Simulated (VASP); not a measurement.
# Na2MoO4 (Fd-3m) in VASP: settings compared

The runs below take Na2MoO4 through electric field gradients, with LDA, PBEsol.

All numbers are computed with VASP 6.6.1; they aren't measurements. Logs are shortened: lines on timing, memory, paths and dates and some standing lists are left out, and cuts for length are marked.

**1. The cell of the first run**

Symmetry: Fd-3m, No. 227, cubic system. Conventional cell: a = 8.907 Å, b = 8.907 Å, c = 8.907 Å, α = 90.00°, β = 90.00°, γ = 90.00°. Within 2.3 Å of Mo (site symmetry -43m) lie 4 O at 1.76 Å. Na (site symmetry -3m) has 6 O at 2.33 Å within 3.1 Å. O (site symmetry 3m) has 1 Mo at 1.76 Å within 2.3 Å.

**2. Electric field gradients, LDA**

Input file INCAR:

```
SYSTEM = Na2MoO4
ALGO = Normal ; EDIFF = 1E-8
ENCUT = 520 ; GGA = CA
ISIF = 2 ; ISMEAR = 0
LASPH = .TRUE. ; LCHARG = .FALSE.
LEFG = .TRUE. ; LREAL = .FALSE.
LWAVE = .FALSE. ; NBANDS = 65
NELM = 60 ; PREC = Accurate
SIGMA = 0.01
```

Input file KPOINTS:

```
k-points
0
G
  4 4 4
  0 0 0
```

Input file POSCAR:

```
Na2MoO4
1.0
    0.0000000000      4.4535447012      4.4535447012
    4.4535447012      0.0000000000      4.4535447012
    4.4535447012      4.4535447012      0.0000000000
Mo Na O
2 4 8
Direct
    0.7500000000      0.7500000000      0.7500000000
    0.5000000000      0.5000000000      0.5000000000
    0.1250000000      0.6250000000      0.1250000000
    0.1250000000      0.1250000000      0.6250000000
    0.6250000000      0.1250000000      0.1250000000
    0.1250000000      0.1250000000      0.1250000000
    0.8643904050      0.8643904050      0.4068287849
    0.3856095950      0.8431712151      0.3856095950
    0.8643904050      0.8643904050      0.8643904050
    0.8431712151      0.3856095950      0.3856095950
    0.8643904050      0.4068287849      0.8643904050
    0.3856095950      0.3856095950      0.8431712151
    0.4068287849      0.8643904050      0.8643904050
    0.3856095950      0.3856095950      0.3856095950
```

Potentials or basis: VASP PAW LDA potentials, release 64 (Mo_sv, Na_pv, O).

Command:

```sh
$ cat potpaw_LDA.64/Mo_sv/POTCAR potpaw_LDA.64/Na_pv/POTCAR potpaw_LDA.64/O/POTCAR > POTCAR
$ mpirun -np 1 vasp_std > vasp.out
```

OUTCAR:

```text
SYSTEM = Na2MoO4
   EDIFF = 1E-8
   ENCUT = 520
   GGA = CA
   ISIF = 2
   ISMEAR = 0
   LASPH = .TRUE.
   LREAL = .FALSE.
   NELM = 60
   PREC = Accurate

 ion  position               nearest neighbor table
   1  0.750  0.750  0.750-   9 1.76   7 1.76  11 1.76  13 1.76
   2  0.500  0.500  0.500-  14 1.76  10 1.76  12 1.76   8 1.76
   3  0.125  0.625  0.125-   7 2.33  10 2.33  12 2.33  13 2.33   9 2.33  14 2.33
   4  0.125  0.125  0.625-   8 2.33  10 2.33  11 2.33  13 2.33   9 2.33  14 2.33
   5  0.625  0.125  0.125-   7 2.33   8 2.33  11 2.33  12 2.33   9 2.33  14 2.33
   6  0.125  0.125  0.125-   7 2.33   8 2.33  10 2.33  11 2.33  12 2.33  13 2.33
   7  0.864  0.864  0.407-   1 1.76   3 2.33   5 2.33   6 2.33
   8  0.386  0.843  0.386-   2 1.76   4 2.33   5 2.33   6 2.33
   9  0.864  0.864  0.864-   1 1.76   3 2.33   4 2.33   5 2.33
  10  0.843  0.386  0.386-   2 1.76   3 2.33   4 2.33   6 2.33
  11  0.864  0.407  0.864-   1 1.76   4 2.33   5 2.33   6 2.33
  12  0.386  0.386  0.843-   2 1.76   3 2.33   5 2.33   6 2.33
  13  0.407  0.864  0.864-   1 1.76   3 2.33   4 2.33   6 2.33
  14  0.386  0.386  0.386-   2 1.76   3 2.33   4 2.33   5 2.33

  LATTYP: Found a face centered cubic cell.
 ALAT       =     8.9070894024

  Lattice vectors:

 A1 = (   0.0000000000,   4.4535447012,   4.4535447012)
 A2 = (   4.4535447012,   0.0000000000,   4.4535447012)
 A3 = (   4.4535447012,   4.4535447012,   0.0000000000)

Analysis of symmetry for initial positions (statically):
=====================================================================
 Subroutine PRICEL returns:
 Original cell was already a primitive cell.

 Routine SETGRP: Setting up the symmetry group for a
 face centered cubic supercell.

 Subroutine GETGRP returns: Found 48 space group operations
 (whereof 24 operations were pure point group operations)
 out of a pool of 48 trial point group operations.

The static configuration has the point symmetry T_d .
 The point group associated with its full space group is O_h .

Analysis of symmetry for dynamics (positions and initial velocities):
=====================================================================
 Subroutine PRICEL returns:
 Original cell was already a primitive cell.

 Routine SETGRP: Setting up the symmetry group for a
 face centered cubic supercell.

 Subroutine GETGRP returns: Found 48 space group operations
 (whereof 24 operations were pure point group operations)
 out of a pool of 48 trial point group operations.

The dynamic configuration has the point symmetry T_d .
 The point group associated with its full space group is O_h .

 Subroutine INISYM returns: Found 48 space group operations
 (whereof 24 operations are pure point group operations),
 and found     1 'primitive' translations

----------------------------------------------------------------------------------------

                                     Primitive cell

  volume of cell :     176.6637

  direct lattice vectors                    reciprocal lattice vectors
     0.000000000  4.453544701  4.453544701    -0.112270120  0.112270120  0.112270120
     4.453544701  0.000000000  4.453544701     0.112270120 -0.112270120  0.112270120
     4.453544701  4.453544701  0.000000000     0.112270120  0.112270120 -0.112270120

  length of vectors
     6.298263317  6.298263317  6.298263317     0.194457553  0.194457553  0.194457553

  position of ions in fractional coordinates (direct lattice)
     0.750000000  0.750000000  0.750000000
     0.500000000  0.500000000  0.500000000
     0.125000000  0.625000000  0.125000000
     0.125000000  0.125000000  0.625000000
     0.625000000  0.125000000  0.125000000
     0.125000000  0.125000000  0.125000000
[... 109 lines left out ...]
   LEPSILON=     F    determine dielectric tensor
   LRPA    =     F    only Hartree local field effects (RPA)
 non-spin polarized calculation
 Gauss-broadening in eV      SIGMA  =   0.01
  energy-cutoff  :      520.00
  volume of cell :      176.66
 maximum number of plane-waves:      4801
 NGX is ok and might be reduce to    48
   NGX = 23   NGY = 23   NGZ = 23

 number of electron     104.0000033 magnetization

 Free energy of the ion-electron system (eV)
  ---------------------------------------------------
  ext. energy  EPLUGINS =         0.00000000
  ---------------------------------------------------
  free energy    TOTEN  =      -104.75581463 eV

  energy without entropy =     -104.75581463  energy(sigma->0) =     -104.75581463

 E-fermi :   0.8767     XC(G=0): -10.5920

 val. band max:        0.7904105930   @ k =   0.0000   0.0000   0.0000
 cond. band min:       5.2993105101   @ k =   0.2500   0.2500   0.0000
 fundamental gap:      4.5088999171
 Fermi energy:         0.8766517829

 k-point     1 :       0.0000    0.0000    0.0000
  band No.  band energies     occupation
      1     -59.0879      2.00000
      2     -59.0860      2.00000
      3     -33.6488      2.00000
      4     -33.6488      2.00000
      5     -33.6488      2.00000
      6     -33.6383      2.00000
[... 525 lines left out ...]
     63       9.5040      0.00000
     64       9.5040      0.00000
 [bands above 64 left out]

------------------------ aborting loop because EDIFF is reached ----------------------------------------

  FORCE on cell =-STRESS in cart. coord.  units (eV):
  Direction    XX          YY          ZZ          XY          YZ          ZX
  --------------------------------------------------------------------------------------
  -------------------------------------------------------------------------------------
  Total        0.9784159      0.9784159      0.9784159     -0.0000000      0.0000000      0.0000000
  in kB        8.8733302      8.8733302      8.8733302     -0.0000000      0.0000000      0.0000000
  external PRESSURE =       8.8733302 kB  Pullay stress =       0.0000000 kB

 VOLUME and BASIS-vectors are now :
 -----------------------------------------------------------------------------
  energy-cutoff  :      520.00
  volume of cell :      176.66
      direct lattice vectors                 reciprocal lattice vectors
     0.000000000  4.453544701  4.453544701    -0.112270120  0.112270120  0.112270120
     4.453544701  0.000000000  4.453544701     0.112270120 -0.112270120  0.112270120
     4.453544701  4.453544701  0.000000000     0.112270120  0.112270120 -0.112270120

 POSITION                                       TOTAL-FORCE (eV/Angst)
 -----------------------------------------------------------------------------------
      6.68032      6.68032      6.68032         0.000000      0.000000      0.000000
      4.45354      4.45354      4.45354         0.000000      0.000000      0.000000
      3.34016      1.11339      3.34016         0.000000      0.000000      0.000000
      3.34016      3.34016      1.11339         0.000000      0.000000      0.000000
      1.11339      3.34016      3.34016         0.000000      0.000000      0.000000
      1.11339      1.11339      1.11339         0.000000      0.000000      0.000000
      5.66143      5.66143      7.69920        -0.121420     -0.121420      0.121420
      5.47243      3.43466      5.47243         0.121420     -0.121420      0.121420
      7.69920      7.69920      7.69920         0.121420      0.121420      0.121420
      3.43466      5.47243      5.47243        -0.121420      0.121420      0.121420
      5.66143      7.69920      5.66143        -0.121420      0.121420     -0.121420
      5.47243      5.47243      3.43466         0.121420      0.121420     -0.121420
      7.69920      5.66143      5.66143         0.121420     -0.121420     -0.121420
      3.43466      3.43466      3.43466        -0.121420     -0.121420     -0.121420
 -----------------------------------------------------------------------------------
    total drift:                               -0.000000     -0.000000      0.000000

  FREE ENERGIE OF THE ION-ELECTRON SYSTEM (eV)
  ---------------------------------------------------
  free  energy   TOTEN  =      -104.7558146345 eV

  energy  without entropy=     -104.7558146345  energy(sigma->0) =     -104.75581463

 Electric field gradients (V/A^2)
---------------------------------------------------------------------
 ion       V_xx      V_yy      V_zz      V_xy      V_xz      V_yz
---------------------------------------------------------------------
   1       0.000    -0.000    -0.000     0.001     0.001     0.001
   2       0.000    -0.000    -0.000     0.001     0.001     0.001
   3      -0.000     0.000    -0.000    -4.670     4.672    -4.670
   4      -0.000    -0.000     0.000     4.672    -4.670    -4.670
   5       0.000    -0.000    -0.000    -4.670    -4.670     4.672
   6      -0.000    -0.000    -0.000     4.671     4.671     4.671
   7       0.000     0.000    -0.000     8.022    -8.022    -8.022
   8       0.000    -0.000     0.000    -8.022     8.022    -8.022
   9       0.000    -0.000    -0.000     8.022     8.022     8.022
  10      -0.000     0.000     0.000    -8.022    -8.022     8.022
  11       0.000    -0.000     0.000    -8.022     8.022    -8.022
  12       0.000     0.000    -0.000     8.022    -8.022    -8.022
  13      -0.000     0.000     0.000    -8.022    -8.022     8.022
  14       0.000    -0.000    -0.000     8.022     8.022     8.022
---------------------------------------------------------------------

 Electric field gradients after diagonalization (V/A^2)
 (convention: |V_zz| > |V_xx| > |V_yy|)
----------------------------------------------------------------------
 ion       V_xx      V_yy      V_zz     asymmetry (V_yy - V_xx)/ V_zz
----------------------------------------------------------------------
   1      -0.001    -0.001     0.002       0.000
   2      -0.001    -0.001     0.002       0.000
   3      -4.672    -4.669     9.341       0.000
   4      -4.672    -4.669     9.341       0.000
   5      -4.672    -4.669     9.341       0.000
   6      -4.671    -4.671     9.342       0.000
   7      -8.022    -8.022    16.044       0.000
   8      -8.022    -8.022    16.044       0.000
   9      -8.022    -8.022    16.044       0.000
  10      -8.022    -8.022    16.044       0.000
  11      -8.022    -8.022    16.044       0.000
  12      -8.022    -8.022    16.044       0.000
  13      -8.022    -8.022    16.044       0.000
  14      -8.022    -8.022    16.044       0.000
----------------------------------------------------------------------

           NMR quadrupolar parameters

 Cq : quadrupolar parameter    Cq=e*Q*V_zz/h
 eta: asymmetry parameters     (V_yy - V_xx)/ V_zz
 Q  : nuclear electric quadrupole moment in mb (millibarn)
----------------------------------------------------------------------
 ion       Cq(MHz)       eta       Q (mb)
----------------------------------------------------------------------
   1       0.000       0.000       1.000
   2       0.000       0.000       1.000
   3       0.023       0.000       1.000
   4       0.023       0.000       1.000
   5       0.023       0.000       1.000
   6       0.023       0.000       1.000
   7       0.039       0.000       1.000
   8       0.039       0.000       1.000
   9       0.039       0.000       1.000
  10       0.039       0.000       1.000
  11       0.039       0.000       1.000
  12       0.039       0.000       1.000
  13       0.039       0.000       1.000
  14       0.039       0.000       1.000
----------------------------------------------------------------------
```

Wall time 3.9 min (1 thread of AMD EPYC 7R43 (Zen 3), shared host); peak memory 0.24 GiB.

What came out:

```yaml
Free_energy: -104.7558 eV
Pressure: 0.9 GPa
Largest_force: 0.210 eV/Å
Band_gap_on_the_k_mesh: 4.51 eV, indirect (least direct gap 4.53 eV)
```

Forces in eV/Å, atoms in the order of the input:
```
Mo   0.000  0.000  0.000
Mo   0.000  0.000  0.000
Na   0.000  0.000  0.000
Na   0.000  0.000  0.000
Na   0.000  0.000  0.000
Na   0.000  0.000  0.000
O   -0.121 -0.121  0.121
O    0.121 -0.121  0.121
O    0.121  0.121  0.121
O   -0.121  0.121  0.121
O   -0.121  0.121 -0.121
O    0.121  0.121 -0.121
O    0.121 -0.121 -0.121
O   -0.121 -0.121 -0.121
```

Levels at points of the mesh, in eV from the valence-band top:
```csv
k point,band 49,band 50,band 51,band 52,band 53,band 54,band 55,band 56
"(0.00, 0.00, 0.00)",0.00,0.00,0.00,0.00,4.53,4.53,4.80,4.80
"(0.50, 0.00, 0.00)",-0.20,-0.12,-0.05,-0.05,4.61,4.61,4.87,4.87
"(0.50, 0.50, 0.00)",-0.33,-0.33,-0.02,-0.02,4.60,4.60,4.91,4.91
```

Electric field gradients, principal values (V/Å²):
```tsv
atom	least	middle	greatest (by size)
1 Mo	-0.001	-0.001	0.002
2 Mo	-0.001	-0.001	0.002
3 Na	-4.669	-4.672	9.341
4 Na	-4.669	-4.672	9.341
5 Na	-4.669	-4.672	9.341
6 Na	-4.671	-4.671	9.342
7 O	-8.022	-8.022	16.044
8 O	-8.022	-8.022	16.044
9 O	-8.022	-8.022	16.044
10 O	-8.022	-8.022	16.044
11 O	-8.022	-8.022	16.044
12 O	-8.022	-8.022	16.044
13 O	-8.022	-8.022	16.044
14 O	-8.022	-8.022	16.044
```

Caveat: without QUAD_EFG the Cq values of the log hold for a quadrupole moment of 1 mb, not for the nuclei.

[end of part 1 of 2]
